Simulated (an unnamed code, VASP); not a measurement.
# Cross-check of HfC between VASP and the unnamed code, part 2 of 2

Aim: how closely do two programs agree when they are given the same cell, functional and k mesh? The cell is taken from a series of runs on this material, whose earlier steps may have relaxed, scaled, displaced or heated it; both programs get it as it stands.

VASP 6.6.1 and the unnamed code.

So far: The starting structure; VASP: zone-centre phonons, PBEsol.

### 3. The unnamed code: zone-centre phonons, PBEsol

Level of this step: the unnamed code beside VASP: Kohn-Sham DFT, plane waves, PBEsol (unnamed code).

The unnamed code runs on its PAW soft_1 files.

The same cell, functional, mesh and smearing now go to the unnamed code, which takes its cutoff from its data sets.

File input.yaml:

```yaml
crystal:
  lattice:
    - [0.0, 2.3035800805, 2.3035800805]
    - [2.3035800805, 0.0, 2.3035800805]
    - [2.3035800805, 2.3035800805, 0.0]
  atoms:
    - { symbol: Hf, position: [0.5, 0.5, 0.5] }
    - { symbol: C, position: [0.0, 0.0, 0.0] }
kpoints:
  mp_grid: { grid: [16, 16, 16] }
hamiltonian:
  xc: pbesol
  pseudopotentials: { kind: paw, paw: { folder: soft_1 }, xc_functional: pbe }
scf:
  occupations: { method: methfessel_paxton, width: 0.2 }
output:
  eigenvalues: true
phonons:
  method: dfpt
  qmesh: [4, 4, 4]
  temperatures: { t_max: 1000, t_step: 50 }
  qpath:
    path:
      - [[0.0, 0.0, 0.0], [0.5, 0.0, 0.5], [0.625, 0.25, 0.625]]
      - [[0.375, 0.375, 0.75], [0.0, 0.0, 0.0], [0.5, 0.5, 0.5], [0.5, 0.25, 0.75], [0.5, 0.0, 0.5]]
    npoints: 10
```

The run is started by

```console
> dft run input.yaml --threads 4 --pin off --max-ram 10240MiB --backend cpu --events-out ev --progress --plain --runs-dir out
```

Numbers of over 12 decimals in the logs are rounded to 6 here.

The log of the run:

```text
Engine: dft, aarch64-unknown-linux-gnu
Pseudopotentials: kind: paw
Pseudopotential: Hf, paw, valence charge 26, recommended cutoff 420 eV (normal), soft_1/Hf.paw
Pseudopotential: C, paw, valence charge 4, recommended cutoff 420 eV (normal), soft_1/C.paw
Functional definition: PBEsol
  exchange = pbesol_x
  correlation = pbesol_c
Crystal: 2 atoms, lattice volume = 24.448 Å³
Basis set: ecut = 420 eV, 531 PW (Γ), exchange–correlation on 48×48×48 points (8 copies of the dense FFT grid, shifted against one another)
Bands: 19, of which v1, the nominal top of the filled ones, is band 15 counted from 1 (14 counted from 0)
Symmetry: 48 space group operations
k-points: 145 of 4096
Non-local potential: Hf, projectors of the file, l = 0: 3, l = 1: 2, l = 2: 2, l = 3: 3
Non-local potential: C, projectors of the file, l = 0: 2, l = 1: 2, l = 2: 1
PAW form: soft (Blöchl's): semilocal exchange-correlation on the pseudo side does not see the compensation charge
PAW frozen core: Hf, regenerated for the run's functional, and the local potential with it (the file was generated under x = pbe(κ = 0.804, μ = 0.219515), c = pbe(β = 0.066725))
PAW frozen core: C, regenerated for the run's functional, and the local potential with it (the file was generated under x = pbe(κ = 0.804, μ = 0.219515), c = pbe(β = 0.066725))
PAW one-centre angular grid: Hf, 590 points (default); XC on 64 Gauss nodes
PAW one-centre angular grid: C, 110 points (default); XC on 64 Gauss nodes
Initial density: superposition of atomic densities (chi_scale 0.1, normalization cell, long waves kept (reshape's long-wave potential 0.00 eV rms))
Initial wavefunctions: pseudopotential atomic-orbital guess
Functional: x = pbesol(κ = 0.804, μ = 0.123457), c = pbesol(β = 0.046)
SCF iter   1: F=—  HF=-15848.059602 eV  |F-HF|=—  |Δ(HF+E_count)|=         —  Δρ=8.68e-2  dr2=2.49e0  ethr=3.10e-3  ⟨swp⟩=4.8  Hψ=11932  notcnv=0
preconditioner: auto → Kerker (q_TF=auto, 2.823 Å⁻¹)  [metal: Δε(μ)=0.066 eV  Ē_g=17.656 eV  σ=0.200 eV  W_gap=0.27  n_scr=14 (ndim 8)  ℏωp=39.7 eV  f_vac=0.000  D(μ)=0.21/eV (n_scr^D=0)]
SCF iter   2: F=—  HF=-15847.544754 eV  |F-HF|=—  |Δ(HF+E_count)|=   5.15e-1  S|Δr|=    0.00e0  Δρ=3.35e-2  dr2=2.72e-1  ethr=3.10e-3  ⟨swp⟩=2.4  Hψ=5058  notcnv=0  defer=1
SCF iter   3: F=—  HF=-15847.489630 eV  |F-HF|=—  |Δ(HF+E_count)|=   5.51e-2  S|Δr|=    0.00e0  Δρ=1.42e-2  dr2=3.03e-2  ethr=9.08e-4  ⟨swp⟩=2.0  Hψ=4944  notcnv=0
SCF iter   4: F=—  HF=-15847.481894 eV  |F-HF|=—  |Δ(HF+E_count)|=   7.74e-3  S|Δr|=    0.00e0  Δρ=8.18e-3  dr2=7.68e-3  ethr=1.01e-4  ⟨swp⟩=2.1  Hψ=4959  notcnv=0
SCF iter   5: F=—  HF=-15847.482059 eV  |F-HF|=—  |Δ(HF+E_count)|=   1.66e-4  S|Δr|=    0.00e0  Δρ=1.44e-3  dr2=2.70e-4  ethr=2.56e-5  ⟨swp⟩=2.3  Hψ=4716  notcnv=0
SCF iter   6: F=—  HF=-15847.482021 eV  |F-HF|=—  |Δ(HF+E_count)|=   3.89e-5  S|Δr|=    0.00e0  Δρ=2.57e-4  dr2=1.63e-5  ethr=9.01e-7  ⟨swp⟩=2.5  Hψ=4747  notcnv=0
SCF iter   7: F=—  HF=-15847.482026 eV  |F-HF|=—  |Δ(HF+E_count)|=   5.18e-6  S|Δr|=    0.00e0  Δρ=7.14e-5  dr2=8.41e-7  ethr=5.42e-8  ⟨swp⟩=2.4  Hψ=5127  notcnv=0
SCF iter   8: F=—  HF=-15847.482024 eV  |F-HF|=—  |Δ(HF+E_count)|=   1.91e-6  S|Δr|=    0.00e0  Δρ=1.41e-5  dr2=2.64e-8  ethr=2.80e-9  ⟨swp⟩=3.2  Hψ=5407  notcnv=0
SCF iter   9: F=—  HF=-15847.482024 eV  |F-HF|=—  |Δ(HF+E_count)|=   1.09e-8  S|Δr|=    0.00e0  Δρ=2.61e-6  dr2=1.38e-9  ethr=8.81e-11  ⟨swp⟩=2.5  Hψ=4675  notcnv=0
SCF iter  10: F=—  HF=-15847.482024 eV  |F-HF|=—  |Δ(HF+E_count)|=  9.40e-10  S|Δr|=    0.00e0  Δρ=4.19e-7  dr2=2.83e-11  ethr=4.61e-12  ⟨swp⟩=2.6  Hψ=5257  notcnv=0
SCF iter  11: F=-15847.482024 eV  HF=-15847.482024 eV  |F-HF|=5.46e-12  |Δ(HF+E_count)|=  1.82e-12  S|Δr|=    0.00e0  Δρ=4.75e-8  dr2=3.30e-13  ethr=1.00e-12  ⟨swp⟩=7.9  Hψ=16355  notcnv=0
SCF 1 converged in 11 iterations: F = -15847.482024 eV  dr2 = 3.30e-13
  greatest PAW one-centre occupation: 0.998 electrons in one spin orbital (limit 2), on the Hf atom at site 0 (counted from 0), in its partial waves of l = 0
Initial density: read from a saved state, or passed on in memory by an earlier SCF of this step, an earlier step, the calling program or the single point that the run made first
iter 1 solved again at ethr=1.30e-9 eV; its pass at ethr=3.10e-3 eV (dr2=3.89e-7 eV) is discarded
SCF iter   1: F=—  HF=-15847.482024 eV  |F-HF|=—  |Δ(HF+E_count)|=         —  Δρ=8.16e-8  dr2=7.06e-13  ethr=1.30e-9  ⟨swp⟩=5.8  Hψ=25705  notcnv=0
eigensolver tolerance schedule: the retry pair's looser diagonalisation over-reported the residual by 551750.05 of it (diagonalisation noise at 0.30 of the residual, at the tolerance the schedule requests for it); recorded, not acted on — ethr = c·dr2/N_el stays at c = 1.0e-1
preconditioner: auto → Kerker (q_TF=auto, 2.823 Å⁻¹)  [metal: Δε(μ)=0.003 eV  Ē_g=18.181 eV  σ=0.200 eV  W_gap=0.01  n_scr=14 (ndim 8)  ℏωp=39.7 eV  f_vac=0.000  D(μ)=0.36/eV (n_scr^D=0)]
SCF iter   2: F=-15847.482024 eV  HF=-15847.482024 eV  |F-HF|=0.00e0  |Δ(HF+E_count)|=   1.15e-7  S|Δr|=    0.00e0  Δρ=6.96e-8  dr2=4.44e-13  ethr=1.00e-12  ⟨swp⟩=9.1  Hψ=15995  notcnv=0
SCF 2 converged in 2 iterations: F = -15847.482024 eV  dr2 = 4.44e-13
phonons: the bands overlap, so this run is a metal and interpolates without the dipole-dipole term. If the crystal is really an insulator or semiconductor, its LO-TO splitting is missing
NSCF: frozen V_eff on 145 k-points
NSCF: frozen V_eff on 349 k-points
DFPT response loops at q = (0, 0, 0) (fractional): preconditioner auto → Kerker (q_TF=auto, 2.823 Å⁻¹) (partly filled bands, converged f_vac=0.000); β = 1.00, the filter's whole step (`scf.mixing.beta` (0.50) is not read by the response loops under this deck's `scf.mixing.preconditioner`; to damp them name `kerker` or `kerker_dos`, under which they read `scf.mixing.beta`, and type it under 1.00, their step now; both keys bind the ground state too); Broyden in place of MSR1
NSCF: frozen V_eff on 4352 k-points
DFPT response loops at q = (0, 0, 0.25) (fractional): mixed as the last ones told, above
NSCF: frozen V_eff on 2196 k-points
DFPT response loops at q = (0, 0, -0.5) (fractional): mixed as the last ones told, above
NSCF: frozen V_eff on 2320 k-points
DFPT response loops at q = (0, 0.25, 0.25) (fractional): mixed as the last ones told, above
NSCF: frozen V_eff on 8192 k-points
DFPT response loops at q = (0, 0.25, -0.5) (fractional): mixed as the last ones told, above
NSCF: frozen V_eff on 4352 k-points
DFPT response loops at q = (0, 0.25, -0.25) (fractional): mixed as the last ones told, above
NSCF: frozen V_eff on 1242 k-points
DFPT response loops at q = (0, -0.5, -0.5) (fractional): mixed as the last ones told, above
NSCF: frozen V_eff on 2320 k-points
DFPT response loops at q = (0.25, -0.5, -0.25) (fractional): mixed as the last ones told, above
SCF converged after 11 iterations
Stability not checked: this state was not tested for a lower state beside it, because cold or Methfessel-Paxton smearing, or corrected tetrahedra, fill the levels in a way that the test cannot read (fill_not_monotonic; see scf.lower_state_search)
Free energy (F): -15847.482024 eV
Harris-Foulkes:  -15847.482024 eV  (|F-HF|=5.46e-12)
Internal energy: -15847.481152 eV  (E = F + TS)
E sigma→0 (E₀):  -15847.481806 eV
Entropy (-TS):   -0.000872 eV (-0.436 meV/atom)
Fermi energy:    18.986592 eV
Step filling:    the computed levels leave a gap of 0.0034 eV = 0.0 smearing widths at the electron count; against every level under it full and every level over it empty, smearing changes F+E_penalty+E_count by -1.177 meV and its σ→0 estimate by -0.959 meV
--- Per-component energies (eV) ---
  E_band       = 80.664304
  E_kinetic    = 494.926572
  E_local      = -6154.041959  (includes V_loc(G=0)·N_el)
  E_nonlocal   = 91.326366
  E_hartree    = 3017.536943
  E_xc         = -312.449083
  E_vxc        = -314.018576  (∫ρ·V_xc dr)
  E_paw        = -7673.669493  (= ΣΔE_a)
  E_vpaw       = -72.602040  (= ΣTr[D̂ρ^β])
  E_aug_tail   = 0.000101  (compensation charges beyond the density's cutoff)
  E_ewald      = -5312.382755
  E_core_change = 1.272157  (= ΣΔE_core)
  E_smearing   = -0.000872  (= −TS)
  E_closure    = -0.000000  (closes the sum)
  Σ components = -15847.482024   (vs F -15847.482024, Δ=0.00e0)
--- Band table (eV; the first three rows and the last of 145) ---
  k-point 0: bands = [... 11 lower, 8.1600, 20.0866, 20.0866, 20.0866, 20.3109, 20.3109, 20.3109, 22.4061]
  k-point 1: bands = [... 11 lower, 8.1601, 19.2644, 19.5206, 19.5206, 20.5588, 20.5588, 20.8876, 22.9341]
  k-point 2: bands = [... 11 lower, 8.1604, 18.1863, 18.6822, 18.6822, 20.9026, 20.9026, 21.3310, 24.0446]
  k-point 144: bands = [... 11 lower, 9.3795, 15.9305, 16.2262, 16.2262, 22.7171, 22.7171, 25.9108, 26.2530]
--- Phonons (Γ-DFPT): 2 representative perturbations + reference (Σ response iterations 6) ---
  ASR residual: 2.280e-5 → 0.000e0 eV/Å²; symmetrization residual: 7.306e-7 eV/Å²
  ASR residual per site (eV/Å²): 2.28e-5 1.21e-5
  Γ frequencies (cm⁻¹): 0.00 0.00 0.00 452.57 452.57 452.57
--- Phonons (arbitrary-q DFPT): 8 irreducible q on the 4×4×4 mesh ---
  q = [0.0000, 0.0000, 0.0000] (star 1, of the zone-centre solve; hermiticity 1.72e-7, symmetrization 2.28e-12): -0.00 0.00 0.00 452.57 452.57 452.57
  q = [0.0000, 0.0000, 0.2500] (star 8, 2 solved perturbations on 2176 of 4096 k-point pairs; hermiticity 6.19e-8, symmetrization 5.46e-13): 104.01 104.01 167.80 504.43 504.43 620.18
  q = [0.0000, 0.0000, -0.5000] (star 4, 2 solved perturbations on 1098 of 4096 k-point pairs; hermiticity 1.18e-13, symmetrization 2.36e-12): 137.53 137.53 242.59 559.52 559.52 696.63
  q = [0.0000, 0.2500, 0.2500] (star 6, 4 solved perturbations in 3616 linear systems a pass and spin channel, the states on 1160 of 4096 k-point pairs; hermiticity 1.02e-7, symmetrization 3.63e-13): 112.76 112.76 164.60 478.42 478.42 625.02
  q = [0.0000, 0.2500, -0.5000] (star 24, 4 solved perturbations in 12544 linear systems a pass and spin channel, the states on 4096 of 4096 k-point pairs; hermiticity 4.45e-8, symmetrization 2.83e-13): 147.52 164.58 208.89 532.06 580.43 634.70
  q = [0.0000, 0.2500, -0.2500] (star 12, 4 solved perturbations in 6672 linear systems a pass and spin channel, the states on 2176 of 4096 k-point pairs; hermiticity 7.58e-8, symmetrization 1.69e-12): 135.53 150.58 209.08 541.75 567.75 664.24
  q = [0.0000, -0.5000, -0.5000] (star 3, 4 solved perturbations in 1940 linear systems a pass and spin channel, the states on 621 of 4096 k-point pairs; hermiticity 8.25e-8, symmetrization 3.20e-13): 154.35 154.35 197.49 503.68 503.68 582.89
  q = [0.2500, -0.5000, -0.2500] (star 6, 4 solved perturbations in 3498 linear systems a pass and spin channel, the states on 1160 of 4096 k-point pairs; hermiticity 5.64e-8, symmetrization 6.59e-13): 179.80 179.80 183.63 562.34 562.34 627.52
  sum rule: each row above includes the acoustic sum rule's correction from the zone centre's row sums; it moved no ω² by more than (0.52 cm⁻¹)²
  mesh force constants: q→R imaginary residual 6.32e-19; ASR residual 2.280e-5 → 0.000e0 eV/Å²; symmetrization residual 1.066e-14 eV/Å²
  interpolated dispersion: 62 rows × 6 modes
  density of states and harmonic sums: on the 24×24×24 q-mesh, interpolated from the force constants of a 4×4×4 supercell (no non-analytic term)
  largest difference from the sums on the solved wave vectors: F 1.07e-2 eV, S 1.48e-5 and C_V 4.02e-6 eV/K
  zero-point energy: 0.136024 eV/cell   skipped modes (ω ≤ 0): 3   left out of the sums: 3.62e-5 of the cell's modes: C_V's classical limit lies that fraction below 3 k_B per atom; for a crystal, a wire or a layer, F and S can be off by more, and a phonons.interpolated_qmesh denser along its periods is the remedy for the sampling
```

Run time: 6.4 min. Hardware: 4 threads of Arm Neoverse V2, shared host; peak memory 4.9 GiB.

In the SCF lines HF is the Harris–Foulkes energy and dr2 the Hartree energy of the density residual, in eV; the loop may stop once dr2 is under the threshold and the program's other checks hold. Hψ counts applications of the Hamiltonian.

### 4. Side by side

Known differences besides the potentials themselves: VASP's run holds the zone centre alone; the data sets hold 30 valence electrons in the unnamed code (on its PAW soft_1 files) and 14 in VASP; the cutoff is 420 eV in the unnamed code and 600 eV in VASP; the unnamed code makes its cores anew for this functional, VASP keeps those of its PBE data sets. Total energies have different zeros and are not compared.

Compared:

```tsv
quantity	unnamed code	VASP	difference
optical mode 1 to 3 (cm⁻¹)	452.6	450.4	+0.48 %
```

Modes are paired by rising frequency, not by their patterns, so a pair may set unlike modes beside each other; they are those without the splitting of longitudinal modes.

### 5. What came out

```
r.m.s. difference of the optical zone-centre modes, each program's sorted by frequency (zone-centre phonons, PBEsol) : 2.1 cm⁻¹
```

In words: The r.m.s. difference of the optical zone-centre modes, each program's sorted by frequency is 2.1 cm⁻¹ (zone-centre phonons, PBEsol). The data sets hold unlike numbers of valence electrons (30 in the unnamed code and 14 in VASP), so part of the differences may come from the potentials. Such differences can come from data sets, numerical settings and the points named under the comparisons, not from the functional's error against experiment.

[Lines on the potential files, build, host, timing and source positions are cut from VASP's logs without a mark.]

[Logs are printed without paths, hosts, clocks, repeated set-up lines and the standing remarks that a program may print on its own settings, such as how far it seeks lower states.]

[Hosts, paths, dates, database ids (printed as entryN), source tags and the programs' standing remarks are cut or masked in the printed files.]

[VASP runs that did not converge can be left out without a line of their own.]
